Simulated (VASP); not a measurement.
# TbSe (Fm-3m) in VASP: notebook, part 6 of 8

VASP 6.6.1. The steps go on from the part before.

## 61. Equation of state, LDA, collinear spin, ferromagnetic start, 24.36 Å³/atom

File INCAR:

```
SYSTEM = TbSe
ADDGRID = .False.
ALGO = Normal
EDIFF = 1E-6
ENCUT = 340
GGA = CA
ISIF = 2
ISMEAR = 0
ISPIN = 2
LASPH = .True.
LCHARG = .False.
LMAXMIX = 6
LORBIT = 11
LREAL = .False.
LWAVE = .False.
MAGMOM = 6 0
NELM = 100
PREC = Accurate
SIGMA = 0.05
```

File KPOINTS:

```
k-points
0
Gamma
  6 6 6
  0 0 0
```

File POSCAR:

```
TbSe
1.0
    0.0000000000      2.8989226405      2.8989226405
    2.8989226405      0.0000000000      2.8989226405
    2.8989226405      2.8989226405      0.0000000000
Tb Se
1 1
Direct
    0.0000000000      0.0000000000      0.0000000000
    0.5000000000      0.5000000000      0.5000000000
```

The run is started by

```console
$ cat potpaw_PBE.64/Tb/POTCAR potpaw_PBE.64/Se/POTCAR > POTCAR
$ mpirun -np 1 vasp_std > vasp.out
```

Run time: 25 s. Hardware: 1 thread of Intel Xeon 6975P-C (Granite Rapids), shared host; peak memory 0.17 GiB.

The run converged, but some of its settings lie outside the range that counts as converged, so its numbers aren't taken as properties of the crystal.

What came out:

| Item | Value |
| --- | --- |
| Free energy | -17.7636 eV |
| Band gap on the k mesh | none (metal or under the smearing width) |
| Net moment | 5.58 μB per cell |
| Site moments | Tb +5.52; Se -0.02 μB |
| Valence electrons inside the program's atomic spheres | Tb 16.34; Se 3.93 |

Caveat: the cutoff is under 1.25 times the usual one of these potentials, so pressure, stress and relaxed cells hold a basis-set (Pulay) error; the magnetic or orbital state may not be the lowest; the PAW data sets were made with another functional, which shifts forces and pressure a little; spin-orbit coupling is left out, which moves the levels of the heavy elements; without U or exact exchange the f levels are misplaced, which can shift volumes.

## 62. Equation of state, LDA, collinear spin, ferromagnetic start, 22.94 Å³/atom

Changes to INCAR since step 61:

```diff
@@ -4,3 +4,3 @@
 EDIFF = 1E-6
-ENCUT = 340
+ENCUT = 520
 GGA = CA
```

File KPOINTS:

```
k-points
0
Gamma
  5 5 5
  0 0 0
```

File POSCAR:

```
TbSe
1.0
    0.0000000000      2.8415030680      2.8415030680
    2.8415030680      0.0000000000      2.8415030680
    2.8415030680      2.8415030680      0.0000000000
Tb Se
1 1
Direct
    0.0000000000      0.0000000000      0.0000000000
    0.5000000000      0.5000000000      0.5000000000
```

The run is started by

```console
$ cat potpaw_PBE.64/Tb/POTCAR potpaw_PBE.64/Se/POTCAR > POTCAR
$ mpirun -np 1 vasp_std > vasp.out
```

It took 24 s on 1 thread of Intel Xeon 6975P-C (Granite Rapids), shared host; peak memory 0.18 GiB.

The run converged, but some of its settings lie outside the range that counts as converged, so its numbers aren't taken as properties of the crystal.

What came out:

```yaml
Free_energy: -17.8475 eV
Pressure: -0.8 GPa
Band_gap_on_the_k_mesh: none (metal or under the smearing width)
Net_moment: 5.63 μB per cell
Site_moments: Tb +5.57; Se -0.01 μB
Valence_electrons_inside_the_program's_atomic_spheres: Tb 16.37; Se 3.97
```

Caveat: the k mesh is coarse (spacing up to 0.38 Å⁻¹), so the values aren't converged; the magnetic or orbital state may not be the lowest; the PAW data sets were made with another functional, which shifts forces and pressure a little; spin-orbit coupling is left out, which moves the levels of the heavy elements; without U or exact exchange the f levels are misplaced, which can shift volumes.

## 63. Equation of state, LDA, collinear spin, ferromagnetic start, 24.36 Å³/atom

INCAR is that of step 62.

KPOINTS is that of step 62.

File POSCAR:

```
TbSe
1.0
    0.0000000000      2.8989226405      2.8989226405
    2.8989226405      0.0000000000      2.8989226405
    2.8989226405      2.8989226405      0.0000000000
Tb Se
1 1
Direct
    0.0000000000      0.0000000000      0.0000000000
    0.5000000000      0.5000000000      0.5000000000
```

Potentials or basis: VASP PAW PBE potentials, release 64 (Tb, Se).

The run is started by

```console
$ cat potpaw_PBE.64/Tb/POTCAR potpaw_PBE.64/Se/POTCAR > POTCAR
$ mpirun -np 1 vasp_std > vasp.out
```

It took 24 s on 1 thread of Intel Xeon 6975P-C (Granite Rapids), shared host; peak memory 0.18 GiB.

These settings aren't checked as converged: the numbers below hold their error.

What came out:

| Item | Value |
| --- | --- |
| Free energy | -17.7969 eV |
| Pressure | -4.6 GPa |
| Band gap on the k mesh | none (metal or under the smearing width) |
| Net moment | 5.66 μB per cell |
| Site moments | Tb +5.55; Se -0.01 μB |
| Valence electrons inside the program's atomic spheres | Tb 16.34; Se 3.93 |

Caveat: the k mesh is coarse (spacing up to 0.38 Å⁻¹), so the values aren't converged; the magnetic or orbital state may not be the lowest; the PAW data sets were made with another functional, which shifts forces and pressure a little; spin-orbit coupling is left out, which moves the levels of the heavy elements; without U or exact exchange the f levels are misplaced, which can shift volumes.

## 64. Equation of state, LDA, collinear spin, ferromagnetic start, 22.94 Å³/atom

Changes to INCAR since step 63:

```diff
@@ -4,3 +4,3 @@
 EDIFF = 1E-6
-ENCUT = 520
+ENCUT = 400
 GGA = CA
```

File KPOINTS:

```
k-points
0
Gamma
  6 6 6
  0 0 0
```

File POSCAR:

```
TbSe
1.0
    0.0000000000      2.8415030680      2.8415030680
    2.8415030680      0.0000000000      2.8415030680
    2.8415030680      2.8415030680      0.0000000000
Tb Se
1 1
Direct
    0.0000000000      0.0000000000      0.0000000000
    0.5000000000      0.5000000000      0.5000000000
```

The run is started by

```console
$ cat potpaw_PBE.64/Tb/POTCAR potpaw_PBE.64/Se/POTCAR > POTCAR
$ mpirun -np 1 vasp_std > vasp.out
```

It took 27 s on 1 thread of Intel Xeon 6975P-C (Granite Rapids), shared host; peak memory 0.17 GiB.

The run converged, but some of its settings lie outside the range that counts as converged, so its numbers aren't taken as properties of the crystal.

Results:

- Free energy: -17.8402 eV
- Pressure: -1.2 GPa
- Band gap on the k mesh: none (metal or under the smearing width)
- Net moment: 5.58 μB per cell
- Site moments: Tb +5.54; Se -0.02 μB
- Valence electrons inside the program's atomic spheres: Tb 16.37; Se 3.97

Caveat: the cutoff is under 1.25 times the usual one of these potentials, so pressure, stress and relaxed cells hold a basis-set (Pulay) error; the magnetic or orbital state may not be the lowest; the PAW data sets were made with another functional, which shifts forces and pressure a little; spin-orbit coupling is left out, which moves the levels of the heavy elements; without U or exact exchange the f levels are misplaced, which can shift volumes.

## 65. Equation of state, LDA, collinear spin, ferromagnetic start, 24.36 Å³/atom

INCAR is that of step 64.

KPOINTS is that of step 64.

File POSCAR:

```
TbSe
1.0
    0.0000000000      2.8989226405      2.8989226405
    2.8989226405      0.0000000000      2.8989226405
    2.8989226405      2.8989226405      0.0000000000
Tb Se
1 1
Direct
    0.0000000000      0.0000000000      0.0000000000
    0.5000000000      0.5000000000      0.5000000000
```

The run is started by

```console
$ cat potpaw_PBE.64/Tb/POTCAR potpaw_PBE.64/Se/POTCAR > POTCAR
$ mpirun -np 1 vasp_std > vasp.out
```

It took 46 s on 1 thread of Intel Xeon 6975P-C (Granite Rapids), shared host; peak memory 0.17 GiB.

The run converged, but some of its settings lie outside the range that counts as converged, so its numbers aren't taken as properties of the crystal.

What came out:

```
Free energy                                           : -17.7897 eV
Pressure                                              : -5.1 GPa
Band gap on the k mesh                                : none (metal or under the smearing width)
Net moment                                            : 5.58 μB per cell
Site moments                                          : Tb +5.52; Se -0.02 μB
Valence electrons inside the program's atomic spheres : Tb 16.34; Se 3.93
```

Caveat: the cutoff is under 1.25 times the usual one of these potentials, so pressure, stress and relaxed cells hold a basis-set (Pulay) error; the magnetic or orbital state may not be the lowest; the PAW data sets were made with another functional, which shifts forces and pressure a little; spin-orbit coupling is left out, which moves the levels of the heavy elements; without U or exact exchange the f levels are misplaced, which can shift volumes.

## 66. Equation of state, LDA, collinear spin, ferromagnetic start, 22.94 Å³/atom

Changes to INCAR since step 65:

```diff
@@ -4,3 +4,3 @@
 EDIFF = 1E-6
-ENCUT = 400
+ENCUT = 650
 GGA = CA
```

File KPOINTS:

```
k-points
0
Gamma
  5 5 5
  0 0 0
```

File POSCAR:

```
TbSe
1.0
    0.0000000000      2.8415030680      2.8415030680
    2.8415030680      0.0000000000      2.8415030680
    2.8415030680      2.8415030680      0.0000000000
Tb Se
1 1
Direct
    0.0000000000      0.0000000000      0.0000000000
    0.5000000000      0.5000000000      0.5000000000
```

Potentials or basis: VASP PAW PBE potentials, release 64 (Tb, Se).

The run is started by

```console
$ cat potpaw_PBE.64/Tb/POTCAR potpaw_PBE.64/Se/POTCAR > POTCAR
$ mpirun -np 1 vasp_std > vasp.out
```

Run time: 30 s. Hardware: 1 thread of Intel Xeon 6975P-C (Granite Rapids), shared host; peak memory 0.19 GiB.

These settings aren't checked as converged: the numbers below hold their error.

What came out:

```yaml
Free_energy: -17.8499 eV
Pressure: 0.0 GPa
Band_gap_on_the_k_mesh: none (metal or under the smearing width)
Net_moment: 5.64 μB per cell
Site_moments: Tb +5.56; Se -0.01 μB
Valence_electrons_inside_the_program's_atomic_spheres: Tb 16.38; Se 3.97
```

Caveat: the k mesh is coarse (spacing up to 0.38 Å⁻¹), so the values aren't converged; the magnetic or orbital state may not be the lowest; the PAW data sets were made with another functional, which shifts forces and pressure a little; spin-orbit coupling is left out, which moves the levels of the heavy elements; without U or exact exchange the f levels are misplaced, which can shift volumes.

## 67. Equation of state, LDA, collinear spin, ferromagnetic start, 24.36 Å³/atom

INCAR is that of step 66.

KPOINTS is that of step 66.

File POSCAR:

```
TbSe
1.0
    0.0000000000      2.8989226405      2.8989226405
    2.8989226405      0.0000000000      2.8989226405
    2.8989226405      2.8989226405      0.0000000000
Tb Se
1 1
Direct
    0.0000000000      0.0000000000      0.0000000000
    0.5000000000      0.5000000000      0.5000000000
```

The run is started by

```console
$ cat potpaw_PBE.64/Tb/POTCAR potpaw_PBE.64/Se/POTCAR > POTCAR
$ mpirun -np 1 vasp_std > vasp.out
```

Run time: 35 s. Hardware: 1 thread of Intel Xeon 6975P-C (Granite Rapids), shared host; peak memory 0.21 GiB.

These settings aren't checked as converged: the numbers below hold their error.

What came out:

| Property | Result |
| --- | --- |
| Free energy | -17.7992 eV |
| Pressure | -4.5 GPa |
| Band gap on the k mesh | none (metal or under the smearing width) |
| Net moment | 5.66 μB per cell |
| Site moments | Tb +5.55; Se -0.01 μB |
| Valence electrons inside the program's atomic spheres | Tb 16.35; Se 3.93 |

Caveat: the k mesh is coarse (spacing up to 0.38 Å⁻¹), so the values aren't converged; the magnetic or orbital state may not be the lowest; the PAW data sets were made with another functional, which shifts forces and pressure a little; spin-orbit coupling is left out, which moves the levels of the heavy elements; without U or exact exchange the f levels are misplaced, which can shift volumes.

## 68. Equation of state, LDA, collinear spin, ferromagnetic start, 22.94 Å³/atom

Changes to INCAR since step 67:

```diff
@@ -4,3 +4,3 @@
 EDIFF = 1E-6
-ENCUT = 650
+ENCUT = 460
 GGA = CA
```

File KPOINTS:

```
k-points
0
Gamma
  6 6 6
  0 0 0
```

File POSCAR:

```
TbSe
1.0
    0.0000000000      2.8415030680      2.8415030680
    2.8415030680      0.0000000000      2.8415030680
    2.8415030680      2.8415030680      0.0000000000
Tb Se
1 1
Direct
    0.0000000000      0.0000000000      0.0000000000
    0.5000000000      0.5000000000      0.5000000000
```

The run is started by

```console
$ cat potpaw_PBE.64/Tb/POTCAR potpaw_PBE.64/Se/POTCAR > POTCAR
$ mpirun -np 1 vasp_std > vasp.out
```

It took 23 s on 1 thread of Intel Xeon 6975P-C (Granite Rapids), shared host; peak memory 0.17 GiB.

The run converged, but some of its settings lie outside the range that counts as converged, so its numbers aren't taken as properties of the crystal.

What came out:

| Item | Value |
| --- | --- |
| Free energy | -17.8519 eV |
| Pressure | -1.0 GPa |
| Band gap on the k mesh | none (metal or under the smearing width) |
| Net moment | 5.58 μB per cell |
| Site moments | Tb +5.54; Se -0.02 μB |
| Valence electrons inside the program's atomic spheres | Tb 16.38; Se 3.97 |

Caveat: the magnetic or orbital state may not be the lowest; the PAW data sets were made with another functional, which shifts forces and pressure a little; spin-orbit coupling is left out, which moves the levels of the heavy elements; without U or exact exchange the f levels are misplaced, which can shift volumes.

## 69. Equation of state, LDA, collinear spin, ferromagnetic start, 24.36 Å³/atom

INCAR is that of step 68.

KPOINTS is that of step 68.

File POSCAR:

```
TbSe
1.0
    0.0000000000      2.8989226405      2.8989226405
    2.8989226405      0.0000000000      2.8989226405
    2.8989226405      2.8989226405      0.0000000000
Tb Se
1 1
Direct
    0.0000000000      0.0000000000      0.0000000000
    0.5000000000      0.5000000000      0.5000000000
```

Potentials or basis: VASP PAW PBE potentials, release 64 (Tb, Se).

The run is started by

```console
$ cat potpaw_PBE.64/Tb/POTCAR potpaw_PBE.64/Se/POTCAR > POTCAR
$ mpirun -np 1 vasp_std > vasp.out
```

It took 30 s on 1 thread of Intel Xeon 6975P-C (Granite Rapids), shared host; peak memory 0.18 GiB.

These settings aren't checked as converged: the numbers below hold their error.

What came out:

```yaml
Free_energy: -17.8016 eV
Pressure: -5.0 GPa
Band_gap_on_the_k_mesh: none (metal or under the smearing width)
Net_moment: 5.57 μB per cell
Site_moments: Tb +5.52; Se -0.02 μB
Valence_electrons_inside_the_program's_atomic_spheres: Tb 16.35; Se 3.93
```

Caveat: the magnetic or orbital state may not be the lowest; the PAW data sets were made with another functional, which shifts forces and pressure a little; spin-orbit coupling is left out, which moves the levels of the heavy elements; without U or exact exchange the f levels are misplaced, which can shift volumes.

## 70. Equation of state, LDA, collinear spin, ferromagnetic start, 22.94 Å³/atom

Changes to INCAR since step 69:

```diff
@@ -4,3 +4,3 @@
 EDIFF = 1E-6
-ENCUT = 460
+ENCUT = 340
 GGA = CA
```

File KPOINTS:

```
k-points
0
Gamma
  7 7 7
  0 0 0
```

File POSCAR:

```
TbSe
1.0
    0.0000000000      2.8415030680      2.8415030680
    2.8415030680      0.0000000000      2.8415030680
    2.8415030680      2.8415030680      0.0000000000
Tb Se
1 1
Direct
    0.0000000000      0.0000000000      0.0000000000
    0.5000000000      0.5000000000      0.5000000000
```

The run is started by

```console
$ cat potpaw_PBE.64/Tb/POTCAR potpaw_PBE.64/Se/POTCAR > POTCAR
$ mpirun -np 1 vasp_std > vasp.out
```

Wall time 33 s (1 thread of Intel Xeon 6975P-C (Granite Rapids), shared host); peak memory 0.16 GiB.

The run converged, but some of its settings lie outside the range that counts as converged, so its numbers aren't taken as properties of the crystal.

What came out:

```
Free energy                                           : -17.8138 eV
Band gap on the k mesh                                : none (metal or under the smearing width)
Net moment                                            : 5.59 μB per cell
Site moments                                          : Tb +5.54; Se -0.01 μB
Valence electrons inside the program's atomic spheres : Tb 16.37; Se 3.97
```

Caveat: the cutoff is under 1.25 times the usual one of these potentials, so pressure, stress and relaxed cells hold a basis-set (Pulay) error; the magnetic or orbital state may not be the lowest; the PAW data sets were made with another functional, which shifts forces and pressure a little; spin-orbit coupling is left out, which moves the levels of the heavy elements; without U or exact exchange the f levels are misplaced, which can shift volumes.

## 71. Equation of state, LDA, collinear spin, ferromagnetic start, 24.36 Å³/atom

INCAR is that of step 70.

KPOINTS is that of step 70.

File POSCAR:

```
TbSe
1.0
    0.0000000000      2.8989226405      2.8989226405
    2.8989226405      0.0000000000      2.8989226405
    2.8989226405      2.8989226405      0.0000000000
Tb Se
1 1
Direct
    0.0000000000      0.0000000000      0.0000000000
    0.5000000000      0.5000000000      0.5000000000
```

The run is started by

```console
$ cat potpaw_PBE.64/Tb/POTCAR potpaw_PBE.64/Se/POTCAR > POTCAR
$ mpirun -np 1 vasp_std > vasp.out
```

It took 36 s on 1 thread of Intel Xeon 6975P-C (Granite Rapids), shared host; peak memory 0.17 GiB.

The run converged, but some of its settings lie outside the range that counts as converged, so its numbers aren't taken as properties of the crystal.

Results:

| Quantity | Value |
| --- | --- |
| Free energy | -17.7650 eV |
| Band gap on the k mesh | none (metal or under the smearing width) |
| Net moment | 5.59 μB per cell |
| Site moments | Tb +5.52; Se -0.02 μB |
| Valence electrons inside the program's atomic spheres | Tb 16.34; Se 3.93 |

Caveat: the cutoff is under 1.25 times the usual one of these potentials, so pressure, stress and relaxed cells hold a basis-set (Pulay) error; the magnetic or orbital state may not be the lowest; the PAW data sets were made with another functional, which shifts forces and pressure a little; spin-orbit coupling is left out, which moves the levels of the heavy elements; without U or exact exchange the f levels are misplaced, which can shift volumes.

## 72. Equation of state, LDA, collinear spin, ferromagnetic start, 22.94 Å³/atom

Changes to INCAR since step 71:

```diff
@@ -4,3 +4,3 @@
 EDIFF = 1E-6
-ENCUT = 340
+ENCUT = 520
 GGA = CA
```

File KPOINTS:

```
k-points
0
Gamma
  6 6 6
  0 0 0
```

File POSCAR:

```
TbSe
1.0
    0.0000000000      2.8415030680      2.8415030680
    2.8415030680      0.0000000000      2.8415030680
    2.8415030680      2.8415030680      0.0000000000
Tb Se
1 1
Direct
    0.0000000000      0.0000000000      0.0000000000
    0.5000000000      0.5000000000      0.5000000000
```

Potentials or basis: VASP PAW PBE potentials, release 64 (Tb, Se).

The run is started by

```console
$ cat potpaw_PBE.64/Tb/POTCAR potpaw_PBE.64/Se/POTCAR > POTCAR
$ mpirun -np 1 vasp_std > vasp.out
```

Run time: 44 s. Hardware: 1 thread of Intel Xeon 6975P-C (Granite Rapids), shared host; peak memory 0.19 GiB.

The run converged, but some of its settings lie outside the range that counts as converged, so its numbers aren't taken as properties of the crystal.

Results:

```yaml
Free_energy: -17.8536 eV
Pressure: -0.7 GPa
Band_gap_on_the_k_mesh: none (metal or under the smearing width)
Net_moment: 5.59 μB per cell
Site_moments: Tb +5.54; Se -0.02 μB
Valence_electrons_inside_the_program's_atomic_spheres: Tb 16.38; Se 3.97
```

Caveat: the magnetic or orbital state may not be the lowest; the PAW data sets were made with another functional, which shifts forces and pressure a little; spin-orbit coupling is left out, which moves the levels of the heavy elements; without U or exact exchange the f levels are misplaced, which can shift volumes.

## 73. Equation of state, LDA, collinear spin, ferromagnetic start, 24.36 Å³/atom

INCAR is that of step 72.

KPOINTS is that of step 72.

File POSCAR:

```
TbSe
1.0
    0.0000000000      2.8989226405      2.8989226405
    2.8989226405      0.0000000000      2.8989226405
    2.8989226405      2.8989226405      0.0000000000
Tb Se
1 1
Direct
    0.0000000000      0.0000000000      0.0000000000
    0.5000000000      0.5000000000      0.5000000000
```

The run is started by

```console
$ cat potpaw_PBE.64/Tb/POTCAR potpaw_PBE.64/Se/POTCAR > POTCAR
$ mpirun -np 1 vasp_std > vasp.out
```

It took 32 s on 1 thread of Intel Xeon 6975P-C (Granite Rapids), shared host; peak memory 0.19 GiB.

The run converged, but some of its settings lie outside the range that counts as converged, so its numbers aren't taken as properties of the crystal.

Results:

- Free energy: -17.8035 eV
- Pressure: -4.8 GPa
- Band gap on the k mesh: none (metal or under the smearing width)
- Net moment: 5.57 μB per cell
- Site moments: Tb +5.52; Se -0.02 μB
- Valence electrons inside the program's atomic spheres: Tb 16.35; Se 3.93

Caveat: the magnetic or orbital state may not be the lowest; the PAW data sets were made with another functional, which shifts forces and pressure a little; spin-orbit coupling is left out, which moves the levels of the heavy elements; without U or exact exchange the f levels are misplaced, which can shift volumes.

(Part 6 of 8 ends here.)
